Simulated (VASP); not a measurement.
# CdTe (F-43m) in VASP: vibrations by perturbation theory with RPBE

Aim: the vibrations by perturbation theory of CdTe with RPBE.

Program: VASP 6.6.1. These are calculated values, not measurements. Logs are shortened: lines on timing, memory, paths and dates and some standing lists are left out, and cuts for length are marked.

## 1. The cell of the first run

Symmetry: F-43m, No. 216, cubic system. The conventional cell has a = 6.718 Å, b = 6.718 Å, c = 6.718 Å, α = 90.00°, β = 90.00°, γ = 90.00°. Within 3.8 Å of Cd (site symmetry -43m) lie 4 Te at 2.91 Å. Te (site symmetry -43m) has 4 Cd at 2.91 Å within 3.8 Å.

## 2. Vibrations by perturbation theory, RPBE

Contents of INCAR:

```
ALGO = Normal
EDIFF = 1E-8
ENCUT = 520
GGA = RP
IBRION = 8
ISIF = 2
ISMEAR = 0
LASPH = T
LCHARG = F
LREAL = F
LWAVE = F
NBANDS = 16
NELM = 60
NSW = 1
PREC = Accurate
SIGMA = 0.01
```

Contents of KPOINTS:

```
k-points
0
Gamma
  12 12 12
```

Contents of POSCAR:

```
CdTe
1.0
    0.0000000000      3.3592130007      3.3592130007
    3.3592130007      0.0000000000      3.3592130007
    3.3592130007      3.3592130007      0.0000000000
Cd Te
1 1
Direct
    0.0000000000      0.0000000000      0.0000000000
    0.2500000000      0.2500000000      0.2500000000
```

Potentials or basis: VASP PAW PBE potentials, release 64 (Cd, Te).

Started as:

```sh
> cat potpaw_PBE.64/Cd/POTCAR potpaw_PBE.64/Te/POTCAR > POTCAR
> mpirun -np 1 vasp_std > vasp.out
```

OUTCAR:

```text
EDIFF = 1E-8
   ENCUT = 520
   GGA = RP
   IBRION = 8
   ISIF = 2
   ISMEAR = 0
   LASPH = T
   LREAL = F
   NELM = 60
   NSW = 1
   PREC = Accurate

 ion  position               nearest neighbor table
   1  0.000  0.000  0.000-   2 2.91   2 2.91   2 2.91   2 2.91
   2  0.250  0.250  0.250-   1 2.91   1 2.91   1 2.91   1 2.91

  LATTYP: Found a face centered cubic cell.
 ALAT       =     6.7184260014

  Lattice vectors:

 A1 = (   0.0000000000,   3.3592130007,   3.3592130007)
 A2 = (   3.3592130007,   0.0000000000,   3.3592130007)
 A3 = (   3.3592130007,   3.3592130007,   0.0000000000)

Analysis of symmetry for initial positions (statically):
=====================================================================
 Subroutine PRICEL returns:
 Original cell was already a primitive cell.

 Routine SETGRP: Setting up the symmetry group for a
 face centered cubic supercell.

 Subroutine GETGRP returns: Found 24 space group operations
 (whereof 24 operations were pure point group operations)
 out of a pool of 48 trial point group operations.

The static configuration has the point symmetry T_d .

Analysis of symmetry for dynamics (positions and initial velocities):
=====================================================================
 Subroutine PRICEL returns:
 Original cell was already a primitive cell.

 Routine SETGRP: Setting up the symmetry group for a
 face centered cubic supercell.

 Subroutine GETGRP returns: Found 24 space group operations
 (whereof 24 operations were pure point group operations)
 out of a pool of 48 trial point group operations.

The dynamic configuration has the point symmetry T_d .

 Subroutine INISYM returns: Found 24 space group operations
 (whereof 24 operations are pure point group operations),
 and found     1 'primitive' translations

----------------------------------------------------------------------------------------

                                     Primitive cell

  volume of cell :      75.8128

  direct lattice vectors                    reciprocal lattice vectors
     0.000000000  3.359213001  3.359213001    -0.148844387  0.148844387  0.148844387
     3.359213001  0.000000000  3.359213001     0.148844387 -0.148844387  0.148844387
     3.359213001  3.359213001  0.000000000     0.148844387  0.148844387 -0.148844387

  length of vectors
     4.750644584  4.750644584  4.750644584     0.257806041  0.257806041  0.257806041

  position of ions in fractional coordinates (direct lattice)
     0.000000000  0.000000000  0.000000000
     0.250000000  0.250000000  0.250000000

  ion indices of the primitive-cell ions
   primitive index   ion index
                 1           1
                 2           2

----------------------------------------------------------------------------------------

 KPOINTS: k-points

Automatic generation of k-mesh.
 Grid dimensions read from file:
 generate k-points for:   12   12   12

 Generating k-lattice:

  Cartesian coordinates                     Fractional coordinates (reciprocal lattice)
    -0.012403699  0.012403699  0.012403699     0.083333333  0.000000000  0.000000000
     0.012403699 -0.012403699  0.012403699     0.000000000  0.083333333  0.000000000
     0.012403699  0.012403699 -0.012403699     0.000000000  0.000000000  0.083333333

  Length of vectors
     0.021483837  0.021483837  0.021483837

  Shift w.r.t. Gamma in fractional coordinates (k-lattice)
     0.000000000  0.000000000  0.000000000

 Subroutine IBZKPT returns following result:
[... 68 lines left out ...]
     AMIX     =   0.40;   BMIX     =  1.00
     AMIX_MAG =   1.60;   BMIX_MAG =  1.00
  volume/ion in A,a.u.               =      37.91       255.81
  Fermi-wavevector in a.u.,A,eV,Ry     =   1.013720  1.915654 13.981738  1.027629
  Thomas-Fermi vector in A             =   2.146906
   LORBIT       =      0    0 simple, 1 ext, 2 COOP (PROOUT), +10 PAW based schemes
   GGA     = RP    functional components
   LHFCALC =     F    Hartree Fock is set to
   AEXX    =    0.0000 exact exchange contribution
   IVDW    =     0    specifies the selected vdW correction
   LEPSILON=     F    determine dielectric tensor
   LRPA    =     F    only Hartree local field effects (RPA)
 non-spin polarized calculation
 Gauss-broadening in eV      SIGMA  =   0.01
  energy-cutoff  :      520.00
  volume of cell :       75.81
 maximum number of plane-waves:      2085
   NGX = 17   NGY = 17   NGZ = 17

--------------------------------------- Ionic step        1  -------------------------------------------

 number of electron      17.9999994 magnetization

 Free energy of the ion-electron system (eV)
  ---------------------------------------------------
  ext. energy  EPLUGINS =         0.00000000
  ---------------------------------------------------
  free energy    TOTEN  =        -4.19421737 eV

  energy without entropy =       -4.19421737  energy(sigma->0) =       -4.19421737

 E-fermi :   1.6186     XC(G=0):  -7.8756

 val. band max:        1.5492064570   @ k =   0.0000   0.0000   0.0000
 cond. band min:       2.1484836822   @ k =   0.0000   0.0000   0.0000
 fundamental gap:      0.5992772252
 Fermi energy:         1.6186205934

 k-point     1 :       0.0000    0.0000    0.0000
  band No.  band energies     occupation
      1      -9.0209      2.00000
      2      -6.4355      2.00000
      3      -6.4355      2.00000
      4      -6.4355      2.00000
      5      -6.2488      2.00000
      6      -6.2488      2.00000
[... 433 lines left out ...]
      3      -6.3743      2.00000
      4      -6.2514      2.00000
      5      -6.2445      2.00000
      6      -5.9303      2.00000
[... 8 lines left out ...]
     15      10.8321      0.00000
     16      11.4042      0.00000

 [... further k-points ...]
[... 5 lines left out ...]
  --------------------------------------------------------------------------------------
  -------------------------------------------------------------------------------------
  Total        0.0409892      0.0409892      0.0409892      0.0000000      0.0000000     -0.0000000
  in kB        0.8662382      0.8662382      0.8662382      0.0000000      0.0000000     -0.0000000
  external PRESSURE =       0.8662382 kB  Pullay stress =       0.0000000 kB

 VOLUME and BASIS-vectors are now :
 -----------------------------------------------------------------------------
  energy-cutoff  :      520.00
  volume of cell :       75.81
      direct lattice vectors                 reciprocal lattice vectors
     0.000000000  3.359213001  3.359213001    -0.148844387  0.148844387  0.148844387
     3.359213001  0.000000000  3.359213001     0.148844387 -0.148844387  0.148844387
     3.359213001  3.359213001  0.000000000     0.148844387  0.148844387 -0.148844387

 POSITION                                       TOTAL-FORCE (eV/Angst)
 -----------------------------------------------------------------------------------
      0.00000      0.00000      0.00000         0.000000     -0.000000      0.000000
      1.67961      1.67961      1.67961        -0.000000      0.000000     -0.000000
 -----------------------------------------------------------------------------------
    total drift:                               -0.000001     -0.000001     -0.000001

  FREE ENERGIE OF THE ION-ELECTRON SYSTEM (eV)
  ---------------------------------------------------
  free  energy   TOTEN  =        -4.1942173659 eV

  energy  without entropy=       -4.1942173659  energy(sigma->0) =       -4.19421737

[... ionic steps 2 to 3 ...]

--------------------------------------- Ionic step        4  -------------------------------------------

------------------------ aborting loop because EDIFF is reached ----------------------------------------

[... ionic steps 5 to 6 ...]

--------------------------------------- Ionic step        7  -------------------------------------------

 Free energy of the ion-electron system (eV)
  ---------------------------------------------------
  ---------------------------------------------------
  free energy    TOTEN  =        -0.04946998 eV

  energy without entropy =       -0.04946998

------------------------ aborting loop because EDIFF is reached ----------------------------------------

 INTERNAL STRAIN TENSOR  FOR ION    2  DIRECTION 1   (eV/Angst):
 -----------------------------------------------------------------------------
     0.00526  0.00000  0.00000
     0.00000 -0.00100 -3.52929
     0.00000 -3.52929 -0.00100

 INTERNAL STRAIN TENSOR FOR ION    2 for displacements in x,y,z  (eV/Angst):
          X           Y           Z          XY          YZ          ZX
  --------------------------------------------------------------------------------
  x    -0.00000     0.00000     0.00000     0.00000    -3.52929     0.00000
  y    -0.00000     0.00000    -0.00000     0.00000     0.00000    -3.52929
  z     0.00000     0.00000    -0.00000    -3.52929     0.00000     0.00000

 SECOND DERIVATIVES (NOT SYMMETRIZED)
 ------------------------------------
               1X          1Y          1Z          2X          2Y          2Z
  1X    -3.240002    0.000000    0.000000    3.240002    0.000000    0.000000
  1Y     0.000000   -3.240002    0.000000    0.000000    3.240002    0.000000
  1Z     0.000000    0.000000   -3.240002    0.000000    0.000000    3.240002
  2X     3.266451    0.000000    0.000000   -3.266451    0.000000    0.000000
  2Y     0.000000    3.266451    0.000000    0.000000   -3.266451    0.000000
  2Z     0.000000    0.000000    3.266451    0.000000    0.000000   -3.266451

 Eigenvectors and eigenvalues of the dynamical matrix
 ----------------------------------------------------

   1 f  =    3.647025 THz    22.914933 2PiTHz  121.651656 cm-1    15.082876 meV
             X         Y         Z           dx          dy          dz
      0.000000  0.000000  0.000000    -0.727748    0.000000   -0.000000
      1.679607  1.679607  1.679607     0.685845   -0.000000   -0.000000
[... 21 lines left out ...]
   6 f/i=    0.007400 THz     0.046494 2PiTHz    0.246831 cm-1     0.030603 meV
             X         Y         Z           dx          dy          dz
      0.000000  0.000000  0.000000     0.600588   -0.221468    0.246228
      1.679607  1.679607  1.679607     0.637283   -0.235000    0.261272

--------------------------------------------------------------------------------------------------------

 ELASTIC MODULI CONTR FROM IONIC RELAXATION (kBar)
 Direction    XX          YY          ZZ          XY          YZ          ZX
 --------------------------------------------------------------------------------
 XX          -0.0000     -0.0000     -0.0000     -0.0000     -0.0000     -0.0000
 YY          -0.0000     -0.0000     -0.0000     -0.0000     -0.0000      0.0000
 ZZ          -0.0000     -0.0000     -0.0000     -0.0000     -0.0000     -0.0000
 XY          -0.0000     -0.0000     -0.0000    -85.2826      0.0000      0.0000
 YZ          -0.0000     -0.0000     -0.0000      0.0000    -85.2826      0.0000
 ZX          -0.0000      0.0000     -0.0000      0.0000      0.0000    -85.2826
 --------------------------------------------------------------------------------
```

Wall time 13 min (1 thread of Intel Xeon Platinum 8259CL at 2.50GHz (Skylake/Cascade Lake), shared host); peak memory 0.82 GiB.

Results:

```yaml
Highest_phonon_frequency_at_Γ_LO-TO_splitting_left_out: 122 cm⁻¹
```

Phonon frequencies in cm⁻¹ (negative: imaginary):
```
              q point        frequencies
(0.000, 0.000, 0.000)  0 0 0 122 122 122
```

Caveat: the PAW data sets were made with another functional, which shifts forces and pressure a little; spin-orbit coupling is left out, which moves the levels of the heavy elements.
